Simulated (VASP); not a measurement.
Wanted: the native input for a VASP 6.6.1 run.

```
Task                   : single point
Functional             : PBEsol
Potentials or basis    : VASP PAW PBE potentials, release 64 (Sr_sv, Fe, O)
Cutoff                 : 520 eV
k mesh                 : 5 × 5 × 5
Occupations            : fermi-dirac, width 0.05 eV
Spin                   : collinear spin, ferromagnetic start
Starting moments       : [0.0, 4.5, 0.0, 0.0, 0.0] μB
Further INCAR settings : ALGO = Fast; EDIFF = 1e-06
```

The structure of SrFeO3 lies in POSCAR:

```
SrFeO3
1.0
    3.8288137933      0.0000000000      0.0000000000
    0.0000000000      3.8288137933      0.0000000000
    0.0000000000      0.0000000000      3.8288137933
Sr Fe O
1 1 3
Direct
    0.0000000000      0.0000000000      0.0000000000
    0.5000000000      0.5000000000      0.5000000000
    0.5000000000      0.5000000000      0.0000000000
    0.5000000000      0.0000000000      0.5000000000
    0.0000000000      0.5000000000      0.5000000000
```

The cell is a database's computed one.

These files were run (other wordings do the same):

INCAR

```
SYSTEM = SrFeO3
PREC     = Accurate       ! precision mode
ENCUT    = 520            ! plane-wave cutoff, eV
EDIFF    = 1E-6           ! SCF threshold, eV
ISMEAR   = -1             ! smearing method
SIGMA    = 0.05           ! smearing width, eV
LREAL    = .FALSE.        ! projectors in reciprocal space
LASPH    = .TRUE.         ! aspherical terms in the spheres
NELM     = 100            ! most SCF steps
ALGO     = Fast           ! electronic algorithm
ISIF     = 2              ! what is computed and relaxed
LWAVE    = .FALSE.        ! write WAVECAR
LCHARG   = .FALSE.        ! write CHGCAR
ISPIN    = 2              ! spin polarisation
MAGMOM   = 0 4.5 0 0 0    ! initial moments
LORBIT   = 11             ! projections on sites
LMAXMIX  = 4              ! l up to which the mixer works
GGA      = PS             ! functional
```

KPOINTS

```
regular mesh
0
G
  5 5 5
  0 0 0
```

Potentials or basis: VASP PAW PBE potentials, release 64 (Sr_sv, Fe, O).

Command:

```console
$ cat potpaw_PBE.64/Sr_sv/POTCAR potpaw_PBE.64/Fe/POTCAR potpaw_PBE.64/O/POTCAR > POTCAR
$ mpirun -np 1 vasp_std > vasp.out
```

It gave:

```
Pressure                                              : -5.9 GPa
Band gap on the k mesh                                : none (metal or under the smearing width)
Net moment                                            : 3.10 μB per cell
Site moments                                          : Sr +0.01; Fe +2.58; O +0.12 μB
Valence electrons inside the program's atomic spheres : Sr 7.99; Fe 7.19; O 4.97
```

Caveat: the PAW data sets were made with another functional, which shifts forces and pressure a little; a cell with one magnetic atom can't hold antiferromagnetic order, which such compounds often take; semilocal functionals often make such compounds metallic where correlation or magnetic order opens a gap, which also shifts bond lengths.

Run time: 97 s on 1 thread of AMD EPYC 7R43 64-Core Processor (Zen 3), with other jobs on the host, peak memory 0.15 GiB.
